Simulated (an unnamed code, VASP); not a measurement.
# Si2W: VASP beside the unnamed code, part 2 of 2

Aim: how closely do two programs agree when they are given the same cell, functional and k mesh? The cell is taken from a series of runs on this material, whose earlier steps may have relaxed, scaled, displaced or heated it; both programs get it as it stands.

VASP 6.6.1 and the unnamed code.

So far. Step 2 (VASP: single point, r2SCAN): The run ends at a pressure of -5.84 GPa, with forces up to 0.0097 eV/Å.

**3. The unnamed code: single point, r2SCAN**

Level of this step: the unnamed code beside VASP: Kohn-Sham DFT, plane waves, r2SCAN (unnamed code).

The unnamed code runs on its default PAW (the set named soft_2) files.

The same cell, functional, mesh and smearing now go to the unnamed code, which takes its cutoff from its data sets.

File input.yaml:

```yaml
crystal:
  lattice:
    - [4.6168523821, 0.0, 0.0]
    - [-2.3084261911, 3.9983114484, 0.0]
    - [0.0, 0.0, 6.653222]
  atoms:
    - { symbol: W, position: [0.5, 0.0, 0.5] }
    - { symbol: W, position: [0.5, 0.5, 0.8333333333] }
    - { symbol: W, position: [0.0, 0.5, 0.1666666667] }
    - { symbol: Si, position: [0.327252, 0.163626, 0.1666666667] }
    - { symbol: Si, position: [0.836374, 0.163626, 0.8333333333] }
    - { symbol: Si, position: [0.163626, 0.327252, 0.5] }
    - { symbol: Si, position: [0.672748, 0.836374, 0.1666666667] }
    - { symbol: Si, position: [0.163626, 0.836374, 0.8333333333] }
    - { symbol: Si, position: [0.836374, 0.672748, 0.5] }
kpoints:
  mp_grid: { grid: [12, 12, 6] }
  band_path:
    path:
      - [[0.0, 0.0, 0.0], [0.5, 0.0, 0.0], [0.333333, 0.333333, 0.0], [0.0, 0.0, 0.0], [0.0, 0.0, 0.5], [0.5, 0.0, 0.5], [0.333333, 0.333333, 0.5], [0.0, 0.0, 0.5]]
      - [[0.5, 0.0, 0.5], [0.5, 0.0, 0.0]]
      - [[0.333333, 0.333333, 0.5], [0.333333, 0.333333, 0.0]]
    npoints: 5
scf:
  occupations: { method: fermi_dirac, width: 0.05 }
  n_extra_bands: 12
hamiltonian:
  xc: r2scan
  pseudopotentials: { kind: paw }
output:
  forces: true
  stress: true
  dos:
    projected: true
    de: 0.05
    e_range: [-30, 12]
    nscf_kmesh: { grid: [12, 12, 8] }
  fatbands: true
  eigenstates:
    kpoints:
      - [0.0, 0.0, 0.0]
      - [0.08333333, -0.04166667, 0.0]
      - [0.16666667, -0.08333333, 0.0]
      - [0.25, -0.125, 0.0]
      - [0.33333333, -0.16666667, 0.0]
      - [0.41666667, -0.20833333, 0.0]
      - [0.5, -0.25, 0.0]
      - [-0.41666667, -0.29166667, 0.0]
      - [-0.33333333, -0.33333333, 0.0]
      - [-0.25, -0.375, 0.0]
      - [-0.16666667, -0.41666667, 0.0]
      - [-0.08333333, -0.45833333, 0.0]
      - [0.0, -0.5, 0.0]
      - [-1.7e-07, -0.41666667, 0.0]
      - [-3.3e-07, -0.33333333, 0.0]
      - [-5.0e-07, -0.25, 0.0]
      - [-6.7e-07, -0.16666667, 0.0]
      - [-8.3e-07, -0.08333333, 0.0]
      - [-1.0e-06, 0.0, 0.0]
      - [-0.0714295, 0.0, 0.0]
      - [-0.142858, 0.0, 0.0]
      - [-0.2142865, 0.0, 0.0]
      - [-0.285715, 0.0, 0.0]
      - [-0.3571435, 0.0, 0.0]
      - [-0.428572, 0.0, 0.0]
      - [0.4999995, 0.0, 0.0]
      - [0.428571, 0.0, 0.0]
      - [0.3571425, 0.0, 0.0]
      - [0.285714, 0.0, 0.0]
      - [0.2142855, 0.0, 0.0]
      - [0.142857, 0.0, 0.0]
      - [0.0714285, 0.0, 0.0]
      - [0.0, 0.0, 0.125]
      - [0.0, 0.0, 0.25]
      - [0.0, 0.0, 0.375]
      - [0.0, 0.0, 0.5]
      - [0.08333333, -0.04166667, 0.5]
      - [0.16666667, -0.08333333, 0.5]
      - [0.25, -0.125, 0.5]
      - [0.33333333, -0.16666667, 0.5]
      - [0.41666667, -0.20833333, 0.5]
      - [0.5, -0.25, 0.5]
      - [-0.41666667, -0.29166667, 0.5]
      - [-0.33333333, -0.33333333, 0.5]
      - [-0.25, -0.375, 0.5]
      - [-0.16666667, -0.41666667, 0.5]
      - [-0.08333333, -0.45833333, 0.5]
      - [0.0, -0.5, 0.5]
      - [-1.7e-07, -0.41666667, 0.5]
      - [-3.3e-07, -0.33333333, 0.5]
      - [-5.0e-07, -0.25, 0.5]
      - [-6.7e-07, -0.16666667, 0.5]
      - [-8.3e-07, -0.08333333, 0.5]
      - [-1.0e-06, 0.0, 0.5]
    e_range: [-9.0, 4.0]
    unfold: { supercell_matrix: [[2, 1, 0], [-1, 1, 0], [0, 0, 1]] }
  write_density: true
  write_potential: true
  elf: true
  volumetric_format: npy
```

On the command line:

```bash
$ dft run input.yaml --threads 2 --pin off --max-ram 6144MiB --backend cpu --events-out ev --progress --plain --runs-dir out
```

Numbers of over 12 decimals in the logs are rounded to 6 here.

Log:

```text
scf.n_extra_bands = 12 over 33 filled bands (N_el = 66.0): the run solves 45 bands
Engine: dft, aarch64-unknown-linux-gnu
Pseudopotentials: kind: paw
Pseudopotential: W, paw, valence charge 14, recommended cutoff 500 eV (meta_gga), W.paw
Pseudopotential: Si, paw, valence charge 4, recommended cutoff 500 eV (meta_gga), Si.paw
Functional definition: r2SCAN
  parameter k0 = 0.174
  parameter k1 = 0.065
  parameter a1 = 4.9479
  exchange = r2scan_x(k0 = k0, k1 = k1, a1 = a1)
  correlation = r2scan_c
Crystal: 9 atoms, lattice volume = 122.816 Å³
Basis set: ecut = 500 eV, 3139 PW (Γ), exchange–correlation on 144×144×200 points (64 copies of the dense FFT grid, shifted against one another)
Bands: 45, of which v1, the nominal top of the filled ones, is band 33 counted from 1 (32 counted from 0)
Symmetry: 12 space group operations
Space group: P6222 (ITA 180), of the structure as read, at distance tolerance 5.0e-5 Å
k-points: 76 of 864 (time reversal used)
Non-local potential: W, projectors of the file, l = 0: 3, l = 1: 2, l = 2: 2, l = 3: 1
Non-local potential: Si, projectors of the file, l = 0: 2, l = 1: 2, l = 2: 2
PAW form: soft (Blöchl's): semilocal exchange-correlation on the pseudo side does not see the compensation charge
PAW frozen core: W, regenerated for the run's functional (the file was generated under x = pbe(κ = 0.804, μ = 0.219515), c = pbe(β = 0.066725))
PAW frozen core: Si, regenerated for the run's functional (the file was generated under x = pbe(κ = 0.804, μ = 0.219515), c = pbe(β = 0.066725))
PAW one-centre angular grid: W, 590 points (default); XC on 160 Gauss nodes
PAW one-centre angular grid: Si, 302 points (default); XC on 160 Gauss nodes
Initial density: superposition of atomic densities (neutral atoms: chi_scale 0, normalization atom), corrected by the library's trained network
Initial wavefunctions: pseudopotential atomic-orbital guess
Functional: x = r2scan, c = r2scan; τ floored in thin density (d = 2e-4 eV/Å³)
SCF iter   1: F=—  HF=-35028.293733 eV  |F-HF|=—  |Δ(HF+E_count)|=         —  Δρ=1.41e-2  dr2=4.04e-1  dr2_τ=2.68e-1  ethr=1.77e-3  ⟨swp⟩=7.2  Hψ=16087  notcnv=0  defer=29
preconditioner: auto → Resta (q_TF=auto, 2.460 Å⁻¹)  ε∞=7.6  [insulator: Δε(μ)=0.135 eV  Ē_g=8.448 eV  σ=0.050 eV  W_gap=0.59  n_scr=34 (ndim 8)  ℏωp=21.7 eV  f_vac=0.000  D(μ)=0.08/eV (n_scr^D=0)  ε∞_Penn≈7.6]
SCF iter   2: F=—  HF=-35028.403074 eV  |F-HF|=—  |Δ(HF+E_count)|=   1.09e-1  Δρ=5.52e-3  dr2=2.23e-2  dr2_τ=1.01e-2  ethr=6.12e-4  ⟨swp⟩=2.3  Hψ=5726  notcnv=0  defer=222
SCF iter   3: F=—  HF=-35028.409565 eV  |F-HF|=—  |Δ(HF+E_count)|=   6.49e-3  Δρ=2.97e-3  dr2=6.63e-3  dr2_τ=2.90e-4  ethr=3.38e-5  ⟨swp⟩=1.9  Hψ=4572  notcnv=0  defer=222
SCF iter   4: F=—  HF=-35028.410736 eV  |F-HF|=—  |Δ(HF+E_count)|=   1.17e-3  Δρ=2.61e-4  dr2=8.71e-5  dr2_τ=2.72e-6  ethr=1.00e-5  ⟨swp⟩=2.0  Hψ=4740  notcnv=0  defer=222
SCF iter   5: F=—  HF=-35028.410745 eV  |F-HF|=—  |Δ(HF+E_count)|=   8.83e-6  Δρ=4.18e-5  dr2=1.36e-6  dr2_τ=4.54e-7  ethr=1.32e-7  ⟨swp⟩=2.0  Hψ=4810  notcnv=0  defer=222
SCF iter   6: F=-35028.410747 eV  HF=-35028.410746 eV  |F-HF|=1.24e-7  |Δ(HF+E_count)|=   1.87e-6  Δρ=1.02e-5  dr2=8.69e-8  dr2_τ=7.85e-9  ethr=1.52e-10  ⟨swp⟩=16.6  Hψ=26801  notcnv=0
SCF 1 converged in 6 iterations: F = -35028.410747 eV  dr2 = 8.69e-8
  greatest PAW one-centre occupation: 0.999 electrons in one spin orbital (limit 2), on the W atom at site 2 (counted from 0), in its partial waves of l = 0
NSCF: frozen V_eff on 48 k-points
NSCF: frozen V_eff on 95 k-points
[...]
SCF converged after 6 iterations
Free energy (F): -35028.410747 eV
Harris-Foulkes:  -35028.410746 eV  (|F-HF|=1.24e-7)
Internal energy: -35028.409705 eV  (E = F + TS)
E sigma→0 (E₀):  -35028.410226 eV
Entropy (-TS):   -0.001042 eV (-0.116 meV/atom)
Fermi energy:    17.121088 eV
--- Per-component energies (eV) ---
  E_band       = -298.962469
  E_kinetic    = 1624.303366
  E_local      = -2858.885902  (includes V_loc(G=0)·N_el)
  E_nonlocal   = 147.147029
  E_hartree    = 1124.945347
  E_xc         = -1068.054227
  E_vxc        = -1098.309103  (∫ρ·V_xc dr)
  E_paw        = -28897.600343  (= ΣΔE_a)
  E_vpaw       = -417.163550  (= ΣTr[D̂ρ^β])
  E_aug_tail   = -0.000118  (compensation charges beyond the density's cutoff)
  E_vtau       = 54.063853  (kinetic-family band-sum trace: ∫τ·v_τ [+ j·A + Jᵃ·Aᵃ] dr)
  E_ewald      = -5098.042412
  E_core_change = -2.222444  (= ΣΔE_core)
  E_smearing   = -0.001042  (= −TS)
  E_closure    = -0.000000  (closes the sum)
  Σ components = -35028.410747   (vs F -35028.410747, Δ=0.00e0)
--- Forces (eV/Å), atoms counted from 1 ---
  atom   1  W      0.00000000     0.00000000    -0.00000000
  atom   2  W     -0.00000000     0.00000000     0.00000000
  atom   3  W     -0.00000000     0.00000000    -0.00000000
  atom   4  Si     0.00385816     0.00222751     0.00000000
  atom   5  Si    -0.00385816     0.00222751     0.00000000
  atom   6  Si    -0.00000000     0.00445501    -0.00000000
  atom   7  Si    -0.00385816    -0.00222751    -0.00000000
  atom   8  Si     0.00385816    -0.00222751    -0.00000000
  atom   9  Si     0.00000000    -0.00445501     0.00000000
  max |Σ_I F_I| component: 4.08e-17 eV/Å
--- Stress (GPa, compression-positive) ---
       -5.149347      -0.000000       0.000000
        0.000000      -5.149347      -0.000000
        0.000000      -0.000000      -5.160352
  P = ⅓ Tr σ = -5.1530 GPa (-51.530 kbar)
--- Band table (eV; the first three rows and the last of 76) ---
  k-point 0: bands = [... 29 lower, 13.5075, 13.8348, 14.2790, 16.0990, 19.4899, 19.4899, 19.5779, 19.6904, ... 8 higher]
  k-point 1: bands = [... 29 lower, 13.6763, 13.8315, 14.3171, 16.4027, 18.6538, 19.4695, 19.7775, 19.8039, ... 8 higher]
  k-point 2: bands = [... 29 lower, 14.1189, 14.2917, 15.0484, 16.7991, 18.5751, 19.2613, 19.6265, 19.6410, ... 8 higher]
  k-point 75: bands = [... 29 lower, 15.0745, 15.4441, 15.4441, 16.4263, 17.7093, 17.7093, 18.0204, 18.9142, ... 8 higher]
```

Run time: 2.3 min. Hardware: 2 threads of Arm Neoverse V1, shared host; peak memory 0.96 GiB.

**4. Differences**

Known differences besides the potentials themselves: VASP keeps PBE cores, the unnamed code makes them for the functional; the data sets hold 66 valence electrons in the unnamed code (on its default PAW (the set named soft_2) files) and 42 in VASP; the cutoff is 500 eV in the unnamed code and 660 eV in VASP. Total energies have different zeros and are not compared.

Both answers:

| quantity | unnamed code | VASP | difference |
| --- | --- | --- | --- |
| pressure (GPa) | -5.15 | -5.84 | +0.69 |
| gap on the k mesh (eV) | 0.128 | 0.152 | -0.024 |

The largest component of a force difference here is 5 meV/Å. A gap on the mesh is an upper bound, since the band edges may lie between its points; neither run holds spin-orbit coupling, which can move the band edges of a compound of W.

**5. Outcome**

| Item | Value |
| --- | --- |
| difference in gap on the k mesh (single point, r2SCAN) | -0.024 eV |
| difference in pressure (single point, r2SCAN) | 0.69 GPa |

What this shows: The difference in pressure is 0.69 GPa (single point, r2SCAN), within the 1 GPa picked in this series as the mark of a large difference. The data sets hold unlike numbers of valence electrons (66 in the unnamed code and 42 in VASP), so part of the differences may come from the potentials. Such differences can come from data sets, numerical settings and the points named under the comparisons, not from the functional's error against experiment.

[Lines on the potential files, build, host, timing and source positions are cut from VASP's logs without a mark.]

[Logs are printed without paths, hosts, clocks, repeated set-up lines and the standing remarks that a program may print on its own settings, such as how far it seeks lower states.]

[Hosts, paths, dates, database ids (printed as entryN), source tags and the programs' standing remarks are cut or masked in the printed files.]

[VASP runs that did not converge can be left out without a line of their own.]
